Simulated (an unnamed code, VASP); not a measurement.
# Cross-check of CaF2 (Fluorite) between VASP and the unnamed code, part 2 of 3

Wanted: the spread between two codes on one cell, functional and k mesh.

VASP 6.6.1 and the unnamed code.

So far: Set-up; the unnamed code: zone-centre phonons, LDA.

## 3. VASP: zone-centre phonons, LDA

Level of this step: LDA; plane waves and PAW (Ca_sv, F) (VASP).

The same cell, functional (in two slightly different forms) and mesh now go to VASP, with its own data sets and cutoff.

Lines of VASP's logs that name or quote its potential files are left out.

Contents of INCAR:

```
SYSTEM = CaF2
PREC = Accurate
ENCUT = 520
EDIFF = 1E-08
NELM = 100
ISMEAR = 0
SIGMA = 0.03
LREAL = .FALSE.
ALGO = Normal
GGA = CA
NBANDS = 18
LORBIT = 11
LWAVE = .FALSE.
LCHARG = .FALSE.
KPAR = 2
IBRION = 8
LEPSILON = .TRUE.
ISIF = 2
```

Contents of POSCAR:

```
CaF2
1.0
    0.0000000000      2.7310000000      2.7310000000
    2.7310000000      0.0000000000      2.7310000000
    2.7310000000      2.7310000000      0.0000000000
Ca F
1 2
Direct
    0.0000000000      0.0000000000      0.0000000000
    0.7500000000      0.7500000000      0.7500000000
    0.2500000000      0.2500000000      0.2500000000
```

Contents of KPOINTS:

```
Automatic mesh
0
Gamma
8 8 8
0 0 0
```

PAW data sets: Ca_sv and F (LDA family, release 64).

Started as:

```console
$ mpirun -np 2 vasp_std
```

Output:

```text
[banner, memory and clock lines left out]
running    2 mpi-ranks, on    1 nodes
 distrk:  each k-point on    1 cores,    2 groups
 distr:  one band on    1 cores,    1 groups

 POSCAR found type information on POSCAR CaF
 POSCAR found :  2 types and       3 ions
 LDA part: xc-table for (Slater(with rela. corr.)+CA(PZ))
 , standard interpolation
 POSCAR, INCAR and KPOINTS ok, starting setup
 FFT: planning ... GRIDC
 FFT: planning ... GRID_SOFT
 FFT: planning ... GRID
 WAVECAR not read
 entering main loop
       N       E                     dE             d eps       ncg     rms          rms(c)
DAV:   1     0.215394908407E+03    0.21539E+03   -0.13717E+04  1044   0.135E+03
DAV:   2    -0.914605234197E+01   -0.22454E+03   -0.21904E+03  1280   0.358E+02
DAV:   3    -0.198660435395E+02   -0.10720E+02   -0.10678E+02  1158   0.841E+01
DAV:   4    -0.202362616910E+02   -0.37022E+00   -0.36996E+00  1680   0.125E+01
DAV:   5    -0.202397542174E+02   -0.34925E-02   -0.34923E-02  1172   0.132E+00    0.773E+00
DAV:   6    -0.190184274951E+02    0.12213E+01   -0.55830E+00  1084   0.163E+01    0.310E+00
DAV:   7    -0.189768719656E+02    0.41556E-01   -0.15485E-01  1222   0.376E+00    0.168E+00
DAV:   8    -0.189570681653E+02    0.19804E-01   -0.31814E-02  1310   0.198E+00    0.164E-01
DAV:   9    -0.189576987467E+02   -0.63058E-03   -0.44860E-03  1518   0.473E-01    0.116E-01
DAV:  10    -0.189578522700E+02   -0.15352E-03   -0.44529E-04  1156   0.186E-01    0.160E-02
DAV:  11    -0.189578553127E+02   -0.30427E-05   -0.20002E-05  1372   0.453E-02    0.818E-03
DAV:  12    -0.189578548771E+02    0.43560E-06   -0.56588E-06  1642   0.234E-02    0.402E-03
DAV:  13    -0.189578549109E+02   -0.33745E-07   -0.11929E-06  1150   0.107E-02    0.241E-03
DAV:  14    -0.189578548157E+02    0.95135E-07   -0.49983E-07  1136   0.519E-03    0.175E-04
DAV:  15    -0.189578548170E+02   -0.12769E-08   -0.11262E-08   848   0.113E-03
   1 F= -.18957855E+02 E0= -.18957855E+02  d E =-.269047E-14
 Linear response reoptimize wavefunctions to high precision
DAV:   1    -0.189578548172E+02   -0.17599E-09   -0.29726E-09   968   0.405E-04
DAV:   2    -0.189578548172E+02   -0.90949E-12   -0.20020E-10   562   0.113E-04
 Linear response G [H, r] |phi>, progress :
  Direction:   1
       N       E                     dE             d eps       ncg     rms
RMM:   1    -0.809812191557E+02   -0.80981E+02    0.53539E+02  1913   0.150E+02
RMM:   2    -0.818574304316E+02   -0.87621E+00   -0.12136E+01  1725   0.289E+01
RMM:   3    -0.825467633764E+02   -0.68933E+00   -0.38208E+00  2209   0.837E+00
RMM:   4    -0.826995941745E+02   -0.15283E+00   -0.72532E-01  2455   0.306E+00
RMM:   5    -0.827302764580E+02   -0.30682E-01   -0.12907E-01  2416   0.114E+00
RMM:   6    -0.827347028155E+02   -0.44264E-02   -0.27821E-02  2454   0.503E-01
RMM:   7    -0.827357799165E+02   -0.10771E-02   -0.54075E-03  2426   0.219E-01
RMM:   8    -0.827359833693E+02   -0.20345E-03   -0.12309E-03  2353   0.101E-01
RMM:   9    -0.827360308703E+02   -0.47501E-04   -0.10087E-03  2336   0.466E-02
RMM:  10    -0.827360490925E+02   -0.18222E-04   -0.10623E-02  2352   0.232E-02
RMM:  11    -0.827360506414E+02   -0.15489E-05   -0.70474E-03  2367   0.113E-02
RMM:  12    -0.827360517968E+02   -0.11554E-05   -0.55299E-03  2289   0.575E-03
RMM:  13    -0.827360527128E+02   -0.91601E-06   -0.32308E-03  2217   0.308E-03
RMM:  14    -0.827360526410E+02    0.71848E-07   -0.26742E-03  2059   0.184E-03
RMM:  15    -0.827360526693E+02   -0.28270E-07   -0.20010E-03  1902   0.120E-03
RMM:  16    -0.827360526041E+02    0.65182E-07   -0.18989E-03  1733   0.898E-04
RMM:  17    -0.827360526574E+02   -0.53371E-07   -0.17071E-03  1592   0.745E-04
RMM:  18    -0.827360525918E+02    0.65640E-07   -0.16972E-03  1442   0.669E-04
RMM:  19    -0.827360526470E+02   -0.55186E-07   -0.16059E-03  1322   0.631E-04
RMM:  20    -0.827360522206E+02    0.42643E-06   -0.16055E-03  1181   0.615E-04
RMM:  21    -0.827360523383E+02   -0.11780E-06   -0.15768E-03  1103   0.607E-04
RMM:  22    -0.827360522051E+02    0.13327E-06   -0.15585E-03  1042   0.606E-04
 Linear response G [H, r] |phi>, progress :
  Direction:   2
       N       E                     dE             d eps       ncg     rms
RMM:   1    -0.803726827200E+02   -0.80373E+02    0.55652E+02  1908   0.149E+02
RMM:   2    -0.809089501503E+02   -0.53627E+00   -0.12639E+01  1727   0.289E+01
RMM:   3    -0.815498987605E+02   -0.64095E+00   -0.35139E+00  2191   0.808E+00
RMM:   4    -0.816988458015E+02   -0.14895E+00   -0.68292E-01  2423   0.301E+00
RMM:   5    -0.817292190181E+02   -0.30373E-01   -0.12528E-01  2391   0.115E+00
RMM:   6    -0.817336994616E+02   -0.44804E-02   -0.26757E-02  2414   0.512E-01
RMM:   7    -0.817347783839E+02   -0.10789E-02   -0.70837E-03  2396   0.233E-01
RMM:   8    -0.817349926958E+02   -0.21431E-03    0.39603E-03  2320   0.109E-01
RMM:   9    -0.817350561489E+02   -0.63453E-04   -0.20220E-02  2304   0.522E-02
[...]
RMM:   8    -0.157127247679E+00    0.34640E-04   -0.39233E-05  4778   0.182E-02    0.311E-03
RMM:   9    -0.157131657509E+00   -0.44098E-05   -0.24770E-05  4948   0.842E-03    0.312E-03
RMM:  10    -0.157129655982E+00    0.20015E-05   -0.13345E-05  4847   0.442E-03    0.523E-03
RMM:  11    -0.157141358443E+00   -0.11702E-04   -0.56405E-06  4361   0.352E-03    0.133E-03
[...]
change of polarisation eV/A/(eV/A) component  2 :     0.001     0.296    -0.002
 dielectric tensor                  component  2 :     0.003     2.313    -0.010
 Linear response to external field, progress :
  Direction:   3
       N       E                     dE             d eps       ncg     rms          rms(c)
RMM:   1    -0.155648445748E+00   -0.15565E+00   -0.23157E-01  4512   0.363E+00
RMM:   2    -0.158641879878E+00   -0.29934E-02   -0.24902E-02  3940   0.793E-01    0.691E-01
RMM:   3    -0.151244941454E+00    0.73969E-02   -0.90900E-03  3812   0.709E-01    0.342E-01
RMM:   4    -0.153800434118E+00   -0.25555E-02   -0.48212E-03  4096   0.546E-01    0.101E-01
RMM:   5    -0.156630971139E+00   -0.28305E-02   -0.20007E-03  4373   0.248E-01    0.216E-02
RMM:   6    -0.157049834665E+00   -0.41886E-03   -0.43926E-04  4697   0.934E-02    0.115E-02
RMM:   7    -0.157161822296E+00   -0.11199E-03   -0.78328E-05  4648   0.400E-02    0.327E-03
RMM:   8    -0.157127208598E+00    0.34614E-04   -0.30064E-05  4811   0.185E-02    0.310E-03
RMM:   9    -0.157131186962E+00   -0.39784E-05   -0.16333E-05  4974   0.855E-03    0.322E-03
RMM:  10    -0.157129552102E+00    0.16349E-05   -0.96022E-06  4865   0.450E-03    0.538E-03
RMM:  11    -0.157141522214E+00   -0.11970E-04   -0.44184E-06  4366   0.363E-03    0.126E-03
RMM:  12    -0.157145085019E+00   -0.35628E-05   -0.24125E-06  4701   0.180E-03    0.648E-04
RMM:  13    -0.157146081267E+00   -0.99625E-06   -0.12580E-06  4779   0.693E-04    0.750E-04
RMM:  14    -0.157147347140E+00   -0.12659E-05   -0.59528E-07  4268   0.444E-04    0.645E-04
RMM:  15    -0.157147322645E+00    0.24495E-07   -0.28451E-07  4488   0.223E-04    0.434E-04
RMM:  16    -0.157146809147E+00    0.51350E-06   -0.15316E-07  4144   0.169E-04    0.199E-04
RMM:  17    -0.157146540279E+00    0.26887E-06   -0.58502E-08  3956   0.122E-04    0.503E-05
RMM:  18    -0.157146470132E+00    0.70146E-07   -0.12637E-08  3278   0.711E-05    0.202E-06
 change of polarisation eV/A/(eV/A) component  3 :    -0.000    -0.001     0.296
 dielectric tensor                  component  3 :    -0.001    -0.004     2.313
 Linear response DOF=           2
 Linear response progress:
  Degree of freedom:   1/  2
       N       E                     dE             d eps       ncg     rms          rms(c)
RMM:   1    -0.443744854471E+00   -0.44374E+00    0.18151E-01  2510   0.927E+00
RMM:   2    -0.406296433796E+00    0.37448E-01   -0.45476E-02  3305   0.191E+00    0.222E-01
RMM:   3    -0.407054565723E+00   -0.75813E-03   -0.19711E-02  4253   0.582E-01    0.159E-01
RMM:   4    -0.407417132491E+00   -0.36257E-03   -0.35107E-03  4654   0.249E-01    0.836E-02
RMM:   5    -0.407184481663E+00    0.23265E-03   -0.37510E-04  4343   0.114E-01    0.114E-02
RMM:   6    -0.407274470488E+00   -0.89989E-04   -0.17955E-04  4800   0.538E-02    0.117E-02
RMM:   7    -0.407267040634E+00    0.74299E-05   -0.31890E-05  4970   0.245E-02    0.842E-03
RMM:   8    -0.407243384513E+00    0.23656E-04   -0.11907E-05  4822   0.120E-02    0.505E-03
RMM:   9    -0.407222180362E+00    0.21204E-04   -0.60819E-06  4580   0.793E-03    0.984E-04
RMM:  10    -0.407221245782E+00    0.93458E-06   -0.36772E-06  5023   0.452E-03    0.395E-04
RMM:  11    -0.407223941398E+00   -0.26956E-05   -0.23694E-06  4906   0.270E-03    0.557E-04
RMM:  12    -0.407220829993E+00    0.31114E-05   -0.19879E-06  4758   0.193E-03    0.632E-05
RMM:  13    -0.407220907916E+00   -0.77924E-07   -0.16452E-06  5246   0.129E-03    0.904E-05
RMM:  14    -0.407220718739E+00    0.18918E-06   -0.44341E-07  5066   0.948E-04    0.122E-04
[...]
RMM:  20    -0.407221959290E+00   -0.23536E-06    0.26748E-07  4118   0.240E-04    0.606E-05
RMM:  21    -0.407222298555E+00   -0.33926E-06    0.26920E-07  4523   0.212E-04    0.248E-05
RMM:  22    -0.407222470459E+00   -0.17190E-06    0.27946E-07  4364   0.159E-04    0.821E-06
RMM:  23    -0.407222468617E+00    0.18426E-08    0.24786E-07  4444   0.122E-04    0.843E-06
RMM:  24    -0.407222474797E+00   -0.61805E-08    0.20736E-07  4355   0.966E-05    0.998E-06
RMM:  25    -0.407222488788E+00   -0.13991E-07    0.20207E-07  4177   0.797E-05    0.104E-05
RMM:  26    -0.407222486173E+00    0.26154E-08    0.18257E-07  3179   0.654E-05    0.122E-05
RMM:  27    -0.407222513022E+00   -0.26849E-07    0.16503E-07  4073   0.564E-05    0.104E-05
 first order change of Fermi-energy  -0.18771E-04
 force on displaced ion       1 direction 1 :  -3.885   0.000   0.000
 Born effective charge ion    1 direction 1 :   2.361   0.000   0.000
 Linear response progress:
  Degree of freedom:   2/  2
       N       E                     dE             d eps       ncg     rms          rms(c)
RMM:   1    -0.534272911940E+00   -0.53427E+00    0.50772E-01  6683   0.447E+00
RMM:   2    -0.523025696999E+00    0.11247E-01   -0.15881E-02  5693   0.930E-01    0.843E-02
RMM:   3    -0.524264987201E+00   -0.12393E-02   -0.14089E-03  6884   0.203E-01    0.443E-02
RMM:   4    -0.525859787170E+00   -0.15948E-02   -0.62978E-04  6695   0.128E-01    0.997E-03
RMM:   5    -0.525991810751E+00   -0.13202E-03   -0.20173E-04  8075   0.496E-02    0.391E-03
RMM:   6    -0.525965659977E+00    0.26151E-04   -0.30936E-05  8246   0.193E-02    0.156E-03
RMM:   7    -0.525955773506E+00    0.98865E-05   -0.51804E-06  8247   0.787E-03    0.516E-04
RMM:   8    -0.525955259272E+00    0.51423E-06   -0.99418E-07  8481   0.349E-03    0.226E-04
RMM:   9    -0.525955983528E+00   -0.72426E-06   -0.35124E-06  8353   0.157E-03    0.902E-05
RMM:  10    -0.525955850423E+00    0.13310E-06    0.50144E-07  8467   0.760E-04    0.427E-05
RMM:  11    -0.525955929312E+00   -0.78889E-07   -0.11692E-07  8826   0.364E-04    0.176E-05
RMM:  12    -0.525955970781E+00   -0.41469E-07    0.37524E-07  8689   0.179E-04    0.118E-05
RMM:  13    -0.525955838693E+00    0.13209E-06   -0.16506E-07  8638   0.884E-05    0.696E-06
RMM:  14    -0.525955891540E+00   -0.52847E-07    0.98944E-08  8912   0.440E-05    0.330E-06
RMM:  15    -0.525955926422E+00   -0.34882E-07   -0.28490E-08  8770   0.222E-05    0.122E-06
RMM:  16    -0.525955908494E+00    0.17928E-07    0.25057E-08  8498   0.112E-05    0.119E-06
RMM:  17    -0.525955910858E+00   -0.23643E-08   -0.76315E-09  8169   0.576E-06    0.700E-07
 first order change of Fermi-energy   0.40123E-04
 force on displaced ion       2 direction 1 :  -4.140   0.000   0.000
 Born effective charge ion    2 direction 1 :  -1.181   0.000   0.000
 Born effective charges drift removed
 Linear response finished
```

(Part 2 of 3 ends here.)

[Lines on the potential files, build, host, timing and source positions are cut from VASP's logs without a mark.]

[Logs are printed without paths, hosts, clocks, repeated set-up lines and the standing remarks that a program may print on its own settings, such as how far it seeks lower states.]

[Hosts, paths, dates, database ids (printed as entryN), source tags and the programs' standing remarks are cut or masked in the printed files.]
